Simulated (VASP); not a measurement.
# SiBi with LDA: from relaxation to properties, part 2 of 4

What structure does SiBi take at this level, and what are its properties? The cell is invented: it takes the structure of COD entry 9008612, CeN (space group 225 there), with all of its atoms replaced by other elements, volume scaled by an estimate. It may not be a known or stable phase. Left out of this account: 1 further run (elastic: elastic constants of a metal on too coarse a mesh).

VASP 6.6.1, plane waves and PAW; the level of theory is named at each step.

Still holding for the runs below: This run has no spin polarisation. Its electron count is odd, so without a moment it is a metal by construction. The k-mesh is coarse for a metal.

So far. Step 3 (Full relaxation (LDA)): It ends with forces that vanish by symmetry and a pressure of 0.06 GPa. The relaxed cell has a = 5.750 Å (conventional setting).

### 4. Second relaxation

Level of this step: LDA; plane waves and PAW (Bi_d, Si); invented cell (VASP).

The basis stayed that of the start cell while the cell moved. A rerun from the cell reached resets it; the error of the finite cutoff stays.

File INCAR:

```
SYSTEM = SiBi
PREC = Accurate
ENCUT = 400
EDIFF = 1E-06
NELM = 100
ISMEAR = -1
SIGMA = 0.05
LREAL = .FALSE.
ALGO = Normal
GGA = CA
LORBIT = 11
LWAVE = .FALSE.
LCHARG = .FALSE.
IBRION = 2
NSW = 60
ISIF = 3
EDIFFG = -0.01
```

File POSCAR:

```
SiBi
1.0
    0.0000000000      2.8750510450      2.8750510450
    2.8750510450      0.0000000000      2.8750510450
    2.8750510450      2.8750510450      0.0000000000
Bi Si
1 1
Direct
    0.5000000000      0.5000000000      0.5000000000
    0.0000000000      0.0000000000      0.0000000000
```

File KPOINTS:

```
Automatic mesh
0
Gamma
7 7 7
0 0 0
```

Potentials, in the order of the species: Bi_d and Si (LDA family, release 64).

On the command line:

```bash
$ mpirun -np 1 vasp_std
```

What it wrote:

```text
[... set-up lines as in an earlier step ...]
 entering main loop
       N       E                     dE             d eps       ncg     rms          rms(c)
DAV:   1     0.120511310293E+03    0.12051E+03   -0.85765E+03   520   0.128E+03
DAV:   2    -0.159544594380E+01   -0.12211E+03   -0.12038E+03   525   0.339E+02
DAV:   3    -0.964495680538E+01   -0.80495E+01   -0.79069E+01   680   0.953E+01
DAV:   4    -0.982442775252E+01   -0.17947E+00   -0.17918E+00   636   0.156E+01
DAV:   5    -0.982981469239E+01   -0.53869E-02   -0.53867E-02   722   0.225E+00    0.213E+00
DAV:   6    -0.977692512177E+01    0.52890E-01   -0.11359E-01   640   0.370E+00    0.121E+00
DAV:   7    -0.976938986586E+01    0.75353E-02   -0.29156E-02   665   0.156E+00    0.428E-01
DAV:   8    -0.976814583135E+01    0.12440E-02   -0.30790E-03   638   0.607E-01    0.365E-02
DAV:   9    -0.976812389776E+01    0.21934E-04   -0.21752E-04   658   0.158E-01    0.301E-02
DAV:  10    -0.976812703914E+01   -0.31414E-05   -0.15594E-05   606   0.306E-02    0.798E-03
DAV:  11    -0.976812585807E+01    0.11811E-05   -0.43540E-06   625   0.227E-02    0.140E-03
DAV:  12    -0.976812588661E+01   -0.28544E-07   -0.28112E-07   315   0.349E-03
   1 F= -.97681259E+01 E0= -.97654089E+01  d E =-.976813E+01
 curvature:   0.00 expect dE= 0.000E+00 dE for cont linesearch  0.000E+00
 trial: gam= 0.00000 g(F)=  0.115E-58 g(S)=  0.562E-03 ort = 0.000E+00 (trialstep = 0.100E+01)
 search vector abs. value=  0.562E-03
 bond charge predicted
       N       E                     dE             d eps       ncg     rms          rms(c)
DAV:   1    -0.977585170899E+01   -0.77259E-02   -0.21266E-01   650   0.852E+00    0.453E-01
DAV:   2    -0.976943684039E+01    0.64149E-02   -0.12363E-02   630   0.214E+00    0.186E-01
DAV:   3    -0.976825410397E+01    0.11827E-02   -0.49569E-03   742   0.124E+00    0.201E-02
DAV:   4    -0.976825588327E+01   -0.17793E-05   -0.84962E-05   565   0.938E-02    0.126E-02
DAV:   5    -0.976826081753E+01   -0.49343E-05   -0.20440E-05   704   0.638E-02    0.667E-03
DAV:   6    -0.976826050975E+01    0.30778E-06   -0.15491E-06   340   0.198E-02
   2 F= -.97682605E+01 E0= -.97654766E+01  d E =-.134623E-03
[...]
3 F= -.97683124E+01 E0= -.97655523E+01  d E =-.186492E-03
 curvature:  -0.31 expect dE=-0.381E-04 dE for cont linesearch -0.381E-04
 ZBRENT: interpolating
 opt :   0.4478  next Energy=    -9.768340 (dE=-0.214E-03)
 bond charge predicted
       N       E                     dE             d eps       ncg     rms          rms(c)
DAV:   1    -0.976862585816E+01   -0.31380E-03   -0.92518E-03   650   0.176E+00    0.940E-02
DAV:   2    -0.976834538242E+01    0.28048E-03   -0.54323E-04   630   0.448E-01    0.383E-02
DAV:   3    -0.976829433308E+01    0.51049E-04   -0.21289E-04   734   0.257E-01    0.436E-03
DAV:   4    -0.976829446897E+01   -0.13589E-06   -0.37328E-06   540   0.193E-02
   4 F= -.97682945E+01 E0= -.97655487E+01  d E =-.168582E-03
 curvature:  -0.22 expect dE=-0.102E-06 dE for cont linesearch -0.102E-06
 trial: gam=-0.02766 g(F)=  0.480E-60 g(S)=  0.455E-06 ort = 0.160E-04 (trialstep = 0.890E+00)
 search vector abs. value=  0.469E-09
 reached required accuracy - stopping structural energy minimisation
```

Wall time 14 s (1 MPI rank of Intel Xeon 6975P-C (Granite Rapids), shared host); peak memory 0.14 GiB.

From OUTCAR (step 4):

```text
  LATTYP: Found a face centered cubic cell.
 ALAT       =     5.7501020900

The static configuration has the point symmetry O_h .

 Found     20 irreducible k-points:

   ENCUT  =  400.0 eV  29.40 Ry    5.42 a.u.   6.63  6.63  6.63*2*pi/ulx,y,z

   NELECT =      19.0000    total number of electrons

 E-fermi :   7.7539

 k-point     1 :       0.0000    0.0000    0.0000
  band No.  band energies     occupation
    ...
      6      -5.7809      2.00000
      7       5.1313      2.00000
      8       7.0213      2.00000
      9       7.0213      2.00000
     10       7.0213      2.00000
     11      12.6711      0.00000
     12      12.6711      0.00000
     13      12.6711      0.00000

 k-point     2 :       0.1429    0.0000    0.0000
  band No.  band energies     occupation
    ...
      5     -14.9583      2.00000
      6      -5.5299      2.00000
      7       3.5569      2.00000
      8       7.0458      2.00000
      9       7.0458      2.00000
     10       7.9348      0.05218
     11      11.4756      0.00000
     12      11.4756      0.00000
     13      11.7034      0.00000

  Total        0.0025087      0.0025087      0.0025087     -0.0000000      0.0000000     -0.0000000
  in kB        0.0843249      0.0843249      0.0843249     -0.0000000      0.0000000     -0.0000000
  external PRESSURE =       0.0843249 kB  Pullay stress =       0.0000000 kB

  energy-cutoff  :      400.00
  volume of cell :       47.67
      direct lattice vectors                 reciprocal lattice vectors
    -0.000000000  2.877787119  2.877787119    -0.173744610  0.173744610  0.173744610
     2.877787119  0.000000000  2.877787119     0.173744610 -0.173744610  0.173744610
     2.877787119  2.877787119  0.000000000     0.173744610  0.173744610 -0.173744610

 POSITION                                       TOTAL-FORCE (eV/Angst)
 -----------------------------------------------------------------------------------
      2.87779      2.87779      2.87779        -0.000000     -0.000000     -0.000000
      0.00000      0.00000      0.00000         0.000000      0.000000      0.000000
 -----------------------------------------------------------------------------------
    total drift:                                0.000000      0.000000      0.000000

  FREE ENERGIE OF THE ION-ELECTRON SYSTEM (eV)
  ---------------------------------------------------
  free  energy   TOTEN  =        -9.7682944690 eV

  energy  without entropy=       -9.7628028927  energy(sigma->0) =       -9.76554868

 total charge
# of ion       s       p       d       tot
------------------------------------------
    1        1.503   1.425   9.946  12.874
    2        0.866   0.729   0.000   1.595
--------------------------------------------------
tot          2.369   2.154   9.946  14.468

[... 5 parts as in an earlier step ...]

[... 6 further parts left out ...]
```

CONTCAR:

```
SiBi
   1.00000000000000
    -0.0000000000000000    2.8777871185716619    2.8777871185716619
     2.8777871185716619    0.0000000000000000    2.8777871185716619
     2.8777871185716619    2.8777871185716619    0.0000000000000000
  Bi              Si
     1     1
Direct
     0.5000000000000000    0.5000000000000000    0.5000000000000000
     0.0000000000000000    0.0000000000000000    0.0000000000000000
```

Little changed from the start: no atom moved by 0.005 Å and no cell edge by 0.1 %.

This step gave:

- free energy (TOTEN): -9.768 eV
- energy at zero smearing: -9.766 eV
- Fermi energy: 7.754 eV
- pressure: 0.008432 GPa
- SCF cycles over all ionic steps: 26

It ends with forces that vanish by symmetry and a pressure of 0.01 GPa.

### 5. Single point with fields (LDA)

A single point on the relaxed cell gives a clean self-consistent state, with density, ELF and potential written out.

INCAR: that of step 4 with these lines changed.

```diff
@@ -12,6 +12,5 @@
 LWAVE = .FALSE.
-LCHARG = .FALSE.
-IBRION = 2
-NSW = 60
-ISIF = 3
-EDIFFG = -0.01
+LCHARG = .TRUE.
+ISIF = 2
+LELF = .TRUE.
+LVHAR = .TRUE.
```

File POSCAR:

```
SiBi
1.0
    0.0000000000      2.8777871186      2.8777871186
    2.8777871186      0.0000000000      2.8777871186
    2.8777871186      2.8777871186      0.0000000000
Bi Si
1 1
Direct
    0.5000000000      0.5000000000      0.5000000000
    0.0000000000      0.0000000000      0.0000000000
```

KPOINTS is that of step 4.

On the command line:

```bash
$ mpirun -np 1 vasp_std
```

What it wrote:

```text
[... set-up lines as in an earlier step ...]
 entering main loop
       N       E                     dE             d eps       ncg     rms          rms(c)
DAV:   1     0.119391218603E+03    0.11939E+03   -0.86932E+03   520   0.127E+03
DAV:   2    -0.205558088130E+01   -0.12145E+03   -0.11936E+03   550   0.331E+02
DAV:   3    -0.966215412060E+01   -0.76066E+01   -0.75002E+01   670   0.907E+01
DAV:   4    -0.982502752673E+01   -0.16287E+00   -0.16276E+00   638   0.151E+01
DAV:   5    -0.982949418321E+01   -0.44667E-02   -0.44663E-02   694   0.212E+00    0.212E+00
DAV:   6    -0.977702880668E+01    0.52465E-01   -0.11286E-01   615   0.365E+00    0.120E+00
DAV:   7    -0.976959823205E+01    0.74306E-02   -0.29065E-02   690   0.157E+00    0.426E-01
DAV:   8    -0.976836442097E+01    0.12338E-02   -0.30260E-03   600   0.602E-01    0.367E-02
DAV:   9    -0.976834306959E+01    0.21351E-04   -0.21623E-04   673   0.157E-01    0.304E-02
DAV:  10    -0.976834634674E+01   -0.32772E-05   -0.15586E-05   588   0.307E-02    0.880E-03
DAV:  11    -0.976834509121E+01    0.12555E-05   -0.43979E-06   620   0.229E-02    0.135E-03
DAV:  12    -0.976834512179E+01   -0.30574E-07   -0.30155E-07   325   0.359E-03
   1 F= -.97683451E+01 E0= -.97655996E+01  d E =-.549097E-02
```

The job ended after 6.8 s (1 MPI rank; peak memory 0.14 GiB).

OUTCAR, selected parts (step 5):

```text
  LATTYP: Found a face centered cubic cell.
 ALAT       =     5.7555742372

The static configuration has the point symmetry O_h .

 Found     20 irreducible k-points:

   ENCUT  =  400.0 eV  29.40 Ry    5.42 a.u.   6.64  6.64  6.64*2*pi/ulx,y,z

   NELECT =      19.0000    total number of electrons

 E-fermi :   7.7540

 k-point     1 :       0.0000    0.0000    0.0000
  band No.  band energies     occupation
    ...
      6      -5.7808      2.00000
      7       5.1315      2.00000
      8       7.0214      2.00000
      9       7.0214      2.00000
     10       7.0214      2.00000
     11      12.6714      0.00000
     12      12.6714      0.00000
     13      12.6714      0.00000

 k-point     2 :       0.1429    0.0000    0.0000
  band No.  band energies     occupation
    ...
      5     -14.9604      2.00000
      6      -5.5297      2.00000
      7       3.5570      2.00000
      8       7.0459      2.00000
      9       7.0459      2.00000
     10       7.9350      0.05220
     11      11.4758      0.00000
     12      11.4758      0.00000
     13      11.7035      0.00000

  Total        0.0263946      0.0263946      0.0263946      0.0000000      0.0000000     -0.0000000
  in kB        0.8871952      0.8871952      0.8871952      0.0000000      0.0000000     -0.0000000
  external PRESSURE =       0.8871952 kB  Pullay stress =       0.0000000 kB

  energy-cutoff  :      400.00
  volume of cell :       47.67
      direct lattice vectors                 reciprocal lattice vectors
     0.000000000  2.877787119  2.877787119    -0.173744610  0.173744610  0.173744610
     2.877787119  0.000000000  2.877787119     0.173744610 -0.173744610  0.173744610
     2.877787119  2.877787119  0.000000000     0.173744610  0.173744610 -0.173744610

 POSITION                                       TOTAL-FORCE (eV/Angst)
 -----------------------------------------------------------------------------------
      2.87779      2.87779      2.87779         0.000000     -0.000000      0.000000
      0.00000      0.00000      0.00000        -0.000000      0.000000     -0.000000
 -----------------------------------------------------------------------------------
    total drift:                                0.000000      0.000000      0.000000

  FREE ENERGIE OF THE ION-ELECTRON SYSTEM (eV)
  ---------------------------------------------------
  free  energy   TOTEN  =        -9.7683451218 eV

  energy  without entropy=       -9.7628541514  energy(sigma->0) =       -9.76559964

[... 6 parts as in an earlier step ...]

[... 5 further parts left out ...]
```

Numbers from this step:

- SCF cycles: 12
- pressure: 0.08872 GPa

Valence electrons inside each PAW sphere by angular momentum. Sphere charges, by row:

```tsv
atom	s (e)	p (e)	d (e)	tot (e)
Bi1	1.503	1.425	9.946	12.87
Si2	0.866	0.729	0	1.595
```

Valence density in the ac plane of the conventional cell at fractional y = 0.000, with atoms of Bi and Si within 0.2 Å of it. It is the smooth field of the valence electrons, not physical close to the nuclei.

Ten steps, logarithmic in the rise over the least value, from '0' (-0.06 × 1e0 e/Å³) to '9' (9.31 × 1e0 e/Å³), each cell a mean:
```
1333347998633332
3332335776432333
3322223454322233
3322223333222223
4322222333222233
6532223333322346
8753333333333468
9864333103333579
9863333213333479
7643233333323357
5432223333222234
3322222333222233
3322223343222223
3332234665322233
3333346887533333
0333357998643331
```
Columns run along a (5.8 Å), rows up along c (5.8 Å), edges of the conventional cell, whose origin can differ from the input's. Atoms in or near the plane, at fractional coordinates: Bi at (0.50, 0.00), Bi at (0.00, 0.50), Si at (0.00, 0.00), Si at (0.50, 0.50).

Electrostatic potential energy in the ac plane of the conventional cell at fractional y = 0.000, with atoms of Bi and Si within 0.2 Å of it. With pseudopotentials it is smooth inside the atoms' cores, unlike the true potential.

Ten even steps from '_' (-104 eV) to '@' (2 eV), each cell a mean:
```
__==%%@@@@##--____::**@@@@@@**..
++##@@@@@@@@**----++%%@@@@@@%%**
@@@@@@@@@@@@@@####%%@@@@@@@@@@@@
@@@@@@@@@@@@@@@@@@@@@@@@@@@@@@@@
@@@@@@@@@@@@@@@@@@@@@@@@@@@@@@@@
++##%%@@@@@@@@%%##%%@@@@@@@@%%**
..--##@@@@@@##==--++%%@@@@%%++::
__..++@@@@@@++____--##@@@@##--__
__::**@@@@@@**..__==%%@@@@##--__
--++%%@@@@@@%%**++##@@@@@@@@**--
##%%@@@@@@@@@@@@@@@@@@@@@@@@@@##
@@@@@@@@@@@@@@@@@@@@@@@@@@@@@@@@
@@@@@@@@@@@@@@@@@@@@@@@@@@@@@@@@
##%%@@@@@@@@%%**++##%%@@@@@@@@%%
--++%%@@@@%%++::..--##@@@@@@##==
__--##@@@@##--____..++@@@@@@++__
```
Columns run along a (5.8 Å; values clipped at the 3rd and 97th percentile), rows up along c (5.8 Å), edges of the conventional cell, whose origin can differ from the input's. Atoms in or near the plane, at fractional coordinates: Bi at (0.50, 0.00), Bi at (0.00, 0.50), Si at (0.00, 0.00), Si at (0.50, 0.50).

ELF in the ac plane of the conventional cell at fractional y = 0.000, with atoms of Bi and Si within 0.2 Å of it. It is the smooth field of the valence electrons, not physical close to the nuclei.

Values, 16 rows by 16 columns, each cell a mean:
```
0.35 0.60 0.77 0.66 0.48 0.51 0.44 0.26 0.28 0.32 0.53 0.47 0.57 0.75 0.71 0.43
0.70 0.73 0.70 0.53 0.40 0.44 0.51 0.44 0.41 0.50 0.49 0.40 0.45 0.63 0.73 0.71
0.77 0.70 0.53 0.32 0.26 0.34 0.44 0.51 0.53 0.48 0.38 0.29 0.27 0.43 0.63 0.75
0.59 0.51 0.35 0.19 0.16 0.26 0.40 0.48 0.50 0.45 0.33 0.19 0.16 0.27 0.45 0.57
0.48 0.44 0.34 0.23 0.19 0.32 0.53 0.66 0.69 0.60 0.42 0.24 0.19 0.29 0.40 0.47
0.52 0.51 0.44 0.34 0.35 0.53 0.70 0.77 0.78 0.74 0.62 0.42 0.33 0.38 0.49 0.53
0.29 0.41 0.51 0.44 0.51 0.70 0.73 0.60 0.54 0.66 0.74 0.60 0.45 0.48 0.50 0.32
0.39 0.29 0.52 0.48 0.59 0.77 0.70 0.35 0.23 0.54 0.78 0.69 0.50 0.53 0.41 0.28
0.28 0.32 0.53 0.47 0.57 0.75 0.71 0.43 0.35 0.60 0.77 0.66 0.48 0.51 0.44 0.26
0.41 0.50 0.49 0.40 0.45 0.63 0.73 0.71 0.70 0.73 0.70 0.53 0.40 0.44 0.51 0.44
0.53 0.48 0.38 0.29 0.27 0.43 0.63 0.75 0.77 0.70 0.53 0.32 0.26 0.34 0.44 0.51
0.50 0.45 0.33 0.19 0.16 0.27 0.45 0.57 0.59 0.51 0.35 0.19 0.16 0.26 0.40 0.48
0.69 0.60 0.42 0.24 0.19 0.29 0.40 0.47 0.48 0.44 0.34 0.23 0.19 0.32 0.53 0.66
0.78 0.74 0.62 0.42 0.33 0.38 0.49 0.53 0.52 0.51 0.44 0.34 0.35 0.53 0.70 0.77
0.54 0.66 0.74 0.60 0.45 0.48 0.50 0.32 0.29 0.41 0.51 0.44 0.51 0.70 0.73 0.60
0.23 0.54 0.78 0.69 0.50 0.53 0.41 0.28 0.39 0.29 0.52 0.48 0.59 0.77 0.70 0.35
```
Columns run along a (5.8 Å), rows up along c (5.8 Å), edges of the conventional cell, whose origin can differ from the input's. Atoms in or near the plane, at fractional coordinates: Bi at (0.50, 0.00), Bi at (0.00, 0.50), Si at (0.00, 0.00), Si at (0.50, 0.50).

In this run the pressure is 0.09 GPa, small enough to go on.

(Continued in part 3 of 4.)

[Lines on the potential files, build, host, timing and source positions are cut from VASP's logs without a mark.]

[Logs are printed without paths, hosts, clocks, repeated set-up lines and the standing remarks that a program may print on its own settings, such as how far it seeks lower states.]

[Hosts, paths, dates, database ids (printed as entryN), source tags and the programs' standing remarks are cut or masked in the printed files.]

[A measured line is paired with the nearest computed mode of its activity, which favours agreement.]

[In band tables of VASP the shares of atoms and orbitals are scaled to a sum of 1 inside the atoms' spheres.]
